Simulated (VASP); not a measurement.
# Be16PC7 (a cell with a defect) (P_C) in VASP: single point with HSE06

Aim: the single point of Be16PC7 (a cell with a defect) (P_C) with HSE06.

Program: VASP 6.6.1. These are calculated values, not measurements. Logs are shortened: lines on timing, memory, paths and dates and some standing lists are left out, and cuts for length are marked.

## Step 1: The cell of the first run

The cell holds a defect, 24 atoms: a = 6.121 Å, b = 6.121 Å, c = 6.121 Å, α = 60.00°, β = 60.00°, γ = 60.00°.

## Step 2: Single point, HSE06

Input file POSCAR:

```
Be16PC7
1.0
    0.0000000000      4.3283941192      4.3283941192
    4.3283941192      0.0000000000      4.3283941192
    4.3283941192      4.3283941192      0.0000000000
Be C P
16 7 1
Direct
    0.4048041505      0.3533610548      0.3894762097
    0.1793929932      0.1906494339     -0.0244911245
    0.5171877550      0.3660938318      0.8333716498
    0.0078750280      0.1974210776      0.6416814144
    0.2574630904      0.9611361541      0.3297108566
    0.1372515279      0.5116512386      0.1915647946
    0.3303996132      0.8150224103      0.8576799148
    0.0870983298      0.6312716715      0.6845529739
    0.8236223344      0.3277022377      0.3452815692
    0.6282070796      0.1103513583      0.1618946058
    0.8371502451      0.3850480192      0.8872039434
    0.6276947231      0.0160440601      0.7143597286
    0.9370448510      0.8777873173      0.3445695410
    0.5996057222      0.6517592227      0.0902536538
    0.8688859928      0.8732722130      0.9203413461
    0.7657327092      0.6056865145      0.5173797138
    0.0023159871      0.0393859861     -0.0240866820
   -0.0615951388      0.0190612730      0.5446899779
   -0.0499104573      0.5144579847      0.0205612181
    0.0692460184      0.5083368731      0.5039523288
    0.4951444870      0.0484086692      0.0152601534
    0.5684636140     -0.0894017056      0.5462273877
    0.4762820934      0.4753926273      0.0545208217
    0.4785224017      0.6061273219      0.4711476440
```

Input file INCAR.step1:

```
PREC = Accurate
ENCUT = 520
EDIFF = 1E-5
ISMEAR = 0
SIGMA = 0.01
LREAL = Auto
LASPH = T
NELM = 100
ALGO = Normal
ISIF = 2
LWAVE = T
NBANDS = 50
GGA = PE
NELECT = 66.0
LUSENCCL = F
```

Input file INCAR.step2:

```
PREC = Accurate
ENCUT = 520
EDIFF = 1E-6
ISMEAR = 0
SIGMA = 0.01
LREAL = Auto
LASPH = T
NELM = 100
ALGO = Normal
ISIF = 2
LWAVE = F
LCHARG = T
GGA = PE
LHFCALC = T
HFSCREEN = 0.2079
PRECFOCK = Fast
LELF = T
LVHAR = T
NBANDS = 50
ISTART = 1
NELECT = 66.0
LUSENCCL = F
```

Input file KPOINTS:

```
regular mesh
0
Gamma
  1 1 1
```

Potentials or basis: VASP PAW PBE potentials, release 64 (Be, C, P).

Launch:

```sh
cat potpaw_PBE.64/Be/POTCAR potpaw_PBE.64/C/POTCAR potpaw_PBE.64/P/POTCAR > POTCAR
cp INCAR.step1 INCAR
mpirun -np 1 vasp_gam > vasp.out
cp INCAR.step2 INCAR
mpirun -np 1 vasp_gam > vasp.out
```

OUTCAR:

```text
PREC = Accurate
   ENCUT = 520
   EDIFF = 1E-6
   ISMEAR = 0
   LREAL = Auto
   LASPH = T
   NELM = 100
   ISIF = 2
   GGA = PE
   LHFCALC = T
   HFSCREEN = 0.2079
   PRECFOCK = Fast
   ISTART = 1
   NELECT = 66.0

 ion  position               nearest neighbor table
   1  0.405  0.353  0.389-  23 1.69  20 1.70  10 2.04   6 2.08  24 2.13  14 2.18  22 2.22   9 2.37

   2  0.179  0.191  0.976-  17 1.74  21 1.77  19 1.83  11 2.02   5 2.05   8 2.33   7 2.35  12 2.37
                             3 2.38
   3  0.517  0.366  0.833-  23 1.66  21 1.73  24 2.01  10 2.03  16 2.16  11 2.21  12 2.28   2 2.38

   4  0.008  0.197  0.642-  18 1.76  17 1.76  20 1.81  11 1.90  15 2.10  16 2.13   9 2.21
   5  0.257  0.961  0.330-  18 1.70  21 1.75  24 1.91   2 2.05  13 2.21   8 2.31
   6  0.137  0.512  0.192-  20 1.73  23 1.74  19 1.89   1 2.08  16 2.19   7 2.24   9 2.27  13 2.37

   7  0.330  0.815  0.858-  22 1.75  17 1.80  23 1.81   6 2.24  14 2.24  12 2.27   2 2.35
   8  0.087  0.631  0.685-  20 1.68  19 1.69  18 1.94  24 2.04  15 2.07  11 2.17  13 2.20   5 2.31
                             2 2.33
   9  0.824  0.328  0.345-  18 1.67  19 1.71  24 2.01  14 2.14   4 2.21  16 2.22   6 2.27  12 2.33
                             1 2.37
  10  0.628  0.110  0.162-  21 1.73  23 1.83  17 1.90  22 1.97   3 2.03   1 2.04  15 2.07  11 2.11
                            13 2.16
  11  0.837  0.385  0.887-  17 1.75  23 1.82  19 1.88   4 1.90  20 2.02   2 2.02  14 2.04  10 2.11
                            16 2.12   8 2.17   3 2.21
  12  0.628  0.016  0.714-  18 1.65  21 1.67  22 1.70  15 2.00  14 2.27   7 2.27   3 2.28   9 2.33
                            13 2.34   2 2.37
  13  0.937  0.878  0.345-  18 1.82  20 1.86  17 1.87  22 1.91  16 1.97  10 2.16   8 2.20   5 2.21
                            12 2.34   6 2.37
  14  0.600  0.652  0.090-  23 1.73  19 1.77  24 1.97  21 2.03  11 2.04   9 2.14  15 2.18   1 2.18
                             7 2.24  12 2.27
  15  0.869  0.873  0.920-  17 1.81  19 1.82  21 1.89  18 1.90  12 2.00  10 2.07   8 2.07   4 2.10
                            14 2.18
  16  0.766  0.606  0.517-  20 1.61  22 1.68  24 1.91  13 1.97  11 2.12   4 2.13   3 2.16   6 2.19
                             9 2.22
  17  0.002  0.039  0.976-   2 1.74  11 1.75   4 1.76   7 1.80  15 1.81  13 1.87  10 1.90
  18  0.938  0.019  0.545-  12 1.65   9 1.67   5 1.70   4 1.76  13 1.82  15 1.90   8 1.94
  19  0.950  0.514  0.021-   8 1.69   9 1.71  14 1.77  15 1.82   2 1.83  11 1.88   6 1.89
  20  0.069  0.508  0.504-  16 1.61   8 1.68   1 1.70   6 1.73   4 1.81  13 1.86  11 2.02
  21  0.495  0.048  0.015-  12 1.67   3 1.73  10 1.73   5 1.75   2 1.77  15 1.89  14 2.03
  22  0.568  0.911  0.546-  16 1.68  12 1.70   7 1.75  13 1.91  10 1.97   1 2.22  24 2.47
  23  0.476  0.475  0.055-   3 1.66   1 1.69  14 1.73   6 1.74   7 1.81  11 1.82  10 1.83
  24  0.479  0.606  0.471-   5 1.91  16 1.91  14 1.97   9 2.01   3 2.01   8 2.04   1 2.13  22 2.47

  LATTYP: Found a face centered cubic cell.
 ALAT       =     8.6567882384

[... 174 lines left out ...]
  Fermi-wavevector in a.u.,A,eV,Ry     =   1.213164  2.292547 20.024589  1.471766
  Thomas-Fermi vector in A             =   2.348624
   LORBIT       =      0    0 simple, 1 ext, 2 COOP (PROOUT), +10 PAW based schemes
   GGA     = PE    functional components
   LHFCALC =     T    Hartree Fock is set to
   PRECFOCK=fast      Normal, Fast or Accurate (Low or Medium for compatibility)
   ENCUT4O =  -1.0   cutoff for four orbital integrals eV
   NKREDX  =     1    reduce k-point grid by
   NKREDY  =     1    reduce k-point grid by
   NKREDZ  =     1    reduce k-point grid by
   AEXX    =    0.2500 exact exchange contribution
   HFSCREEN=    0.2079 screening length (either q_TF or 0.3 A-1)
   HFSCREENC=   0.2079 screening length for correlation (either q_TF or 0.3 A-1)
   ENCUTFOCK=  -1.0 apply spherical cutoff to Coloumb kernel
   IVDW    =     0    specifies the selected vdW correction
   LEPSILON=     F    determine dielectric tensor
   LRPA    =     F    only Hartree local field effects (RPA)
 non-spin polarized calculation
 Gauss-broadening in eV      SIGMA  =   0.01
  energy-cutoff  :      520.00
  volume of cell :      162.18
 maximum number of plane-waves:      2191
 NGX is ok and might be reduce to    48
  NGX = 24; NGY = 24; NGZ = 24

 number of electron      65.9999999 magnetization

 Free energy of the ion-electron system (eV)
  ---------------------------------------------------
  ext. energy  EPLUGINS =         0.00000000
  ---------------------------------------------------
  free energy    TOTEN  =      -119.83786146 eV

  energy without entropy =     -119.83786146  energy(sigma->0) =     -119.83786146

 E-fermi :   7.4403     XC(G=0):  -9.5175

 val. band max:        7.3280060730   @ k =   0.0000   0.0000   0.0000
 cond. band min:       9.7443752509   @ k =   0.0000   0.0000   0.0000
 fundamental gap:      2.4163691779
 Fermi energy:         7.4403475250

 k-point     1 :       0.0000    0.0000    0.0000
  band No.  band energies     occupation
      1      -9.1563      2.00000
      2      -6.1737      2.00000
      3      -6.1554      2.00000
      4      -5.9843      2.00000
      5      -5.6092      2.00000
      6      -5.1442      2.00000
[... 37 lines left out ...]
     44      14.2212      0.00000
     45      14.2651      0.00000
 [bands above 45 left out]

------------------------ aborting loop because EDIFF is reached ----------------------------------------

  FORCE on cell =-STRESS in cart. coord.  units (eV):
  Direction    XX          YY          ZZ          XY          YZ          ZX
  --------------------------------------------------------------------------------------
  -------------------------------------------------------------------------------------
  Total       46.9679647     41.7653466     40.9437662      6.5056146      2.7304409     -3.4999419
  in kB      463.9828550    412.5877052    404.4715510     64.2670732     26.9732310    -34.5749072
  external PRESSURE =     427.0140371 kB  Pullay stress =       0.0000000 kB

 VOLUME and BASIS-vectors are now :
 -----------------------------------------------------------------------------
  energy-cutoff  :      520.00
  volume of cell :      162.18
      direct lattice vectors                 reciprocal lattice vectors
     0.000000000  4.328394119  4.328394119    -0.115516283  0.115516283  0.115516283
     4.328394119  0.000000000  4.328394119     0.115516283 -0.115516283  0.115516283
     4.328394119  4.328394119  0.000000000     0.115516283  0.115516283 -0.115516283

 POSITION                                       TOTAL-FORCE (eV/Angst)
 -----------------------------------------------------------------------------------
      3.21529      3.43796      3.28164        -0.012795     -0.105538      0.004164
      5.04759      4.99887      1.60169        -0.028394     -0.008000     -0.003768
      5.19176      5.84575      3.82319         0.026483      0.016621     -0.037313
      3.63197      2.81154      0.88860         0.062133      0.081376     -0.044750
      5.58729      2.54152      5.27458        -0.061629      0.100150     -0.025395
      3.04380      1.42325      2.80871         0.006143      0.029236      0.137103
[... 16 lines left out ...]
      2.29367      2.29752      4.11922        -0.009179      0.010318     -0.040670
      4.66287      4.11055      4.69479        -0.086159      0.126320      0.126549
 -----------------------------------------------------------------------------------
    total drift:                               -0.000745     -0.006421     -0.003130

  FREE ENERGIE OF THE ION-ELECTRON SYSTEM (eV)
  ---------------------------------------------------
  free  energy   TOTEN  =      -119.8378614610 eV

  energy  without entropy=     -119.8378614610  energy(sigma->0) =     -119.83786146
```

OUTCAR.step1:

```text
PREC = Accurate
   ENCUT = 520
   EDIFF = 1E-5
   ISMEAR = 0
   LREAL = Auto
   LASPH = T
[... 329 lines left out ...]
      5.58729      2.54152      5.27458         0.003587     -0.005055      0.006623
      3.04380      1.42325      2.80871        -0.003884     -0.021003     -0.008604
[... 16 lines left out ...]
      2.29367      2.29752      4.11922        -0.003195     -0.010354      0.009129
      4.66287      4.11055      4.69479         0.017015      0.001150      0.016196
 -----------------------------------------------------------------------------------
    total drift:                               -0.000905     -0.006216     -0.003510

  FREE ENERGIE OF THE ION-ELECTRON SYSTEM (eV)
  ---------------------------------------------------
  free  energy   TOTEN  =      -105.5625735476 eV

  energy  without entropy=     -105.5625735476  energy(sigma->0) =     -105.56257355
```

OSZICAR.step1:

```text
N       E                     dE             d eps       ncg     rms          rms(c)
DAV:   1     0.435303505834E+03    0.43530E+03   -0.33263E+04   100   0.126E+03
DAV:   2    -0.712867863871E+02   -0.50659E+03   -0.45224E+03   144   0.300E+02
DAV:   3    -0.120307386122E+03   -0.49021E+02   -0.47773E+02   120   0.878E+01
DAV:   4    -0.122040894541E+03   -0.17335E+01   -0.17221E+01   136   0.200E+01
DAV:   5    -0.122084019097E+03   -0.43125E-01   -0.43071E-01   128   0.288E+00    0.206E+01
DAV:   6    -0.106307664637E+03    0.15776E+02   -0.39947E+01   112   0.224E+01    0.952E+00
DAV:   7    -0.105747176513E+03    0.56049E+00   -0.60052E+00   144   0.994E+00    0.519E+00
DAV:   8    -0.105593659082E+03    0.15352E+00   -0.42516E-01   128   0.326E+00    0.224E+00
DAV:   9    -0.105563900398E+03    0.29759E-01   -0.12239E-01   120   0.168E+00    0.525E-01
DAV:  10    -0.105562444541E+03    0.14559E-02   -0.10982E-02   144   0.511E-01    0.319E-01
DAV:  11    -0.105562518799E+03   -0.74258E-04   -0.36290E-03   120   0.235E-01    0.122E-01
DAV:  12    -0.105562552758E+03   -0.33959E-04   -0.28029E-04   112   0.822E-02    0.727E-02
DAV:  13    -0.105562571122E+03   -0.18363E-04   -0.59591E-05   120   0.322E-02    0.361E-02
DAV:  14    -0.105562573548E+03   -0.24261E-05   -0.10436E-05    64   0.170E-02
   1 F= -.10556257E+03 E0= -.10556257E+03  d E =-.509968E-24
```

It used 70 s of CPU time on 1 × NVIDIA H100 80GB with 1 thread of AMD EPYC 7R13 Processor (Zen 3), with other jobs on the host.

Results:

| Quantity | Value |
| --- | --- |
| Free energy | -119.8379 eV |
| Largest force | 0.198 eV/Å |

Forces in eV/Å, atoms in the order of the input:
```
Be  -0.013 -0.106  0.004
Be  -0.028 -0.008 -0.004
Be   0.026  0.017 -0.037
Be   0.062  0.081 -0.045
Be  -0.062  0.100 -0.025
Be   0.006  0.029  0.137
Be  -0.048  0.027  0.073
Be  -0.009 -0.021 -0.005
Be   0.019 -0.044 -0.033
Be  -0.024 -0.072 -0.011
Be  -0.020 -0.003 -0.018
Be  -0.027  0.038  0.032
Be  -0.004  0.021 -0.061
Be   0.002  0.028 -0.087
Be   0.042 -0.021  0.022
Be   0.079 -0.015  0.033
C    0.015 -0.001  0.037
C    0.045 -0.090  0.122
C   -0.004 -0.027 -0.053
C   -0.006 -0.062 -0.074
C   -0.014 -0.101  0.043
C    0.057  0.091 -0.136
C   -0.009  0.010 -0.041
P   -0.086  0.126  0.127
```

Levels at points of the mesh, in eV from the Fermi level:
| k point | band 29 | band 30 | band 31 | band 32 | band 33 | band 34 | band 35 | band 36 | band 37 | band 38 |
| --- | --- | --- | --- | --- | --- | --- | --- | --- | --- | --- |
| (0.00, 0.00, 0.00) | -1.30 | -1.22 | -0.87 | -0.43 | -0.11 | 2.30 | 2.83 | 3.83 | 4.20 | 4.81 |

Caveat: the k points lie up to 1.26 Å⁻¹ apart; the cell carries a net charge on a neutralising background, which shifts energy and pressure; the cell is charged against a uniform background, so pressure and absolute levels hang on convention; the PAW data sets were made with another functional, which shifts forces and pressure a little.
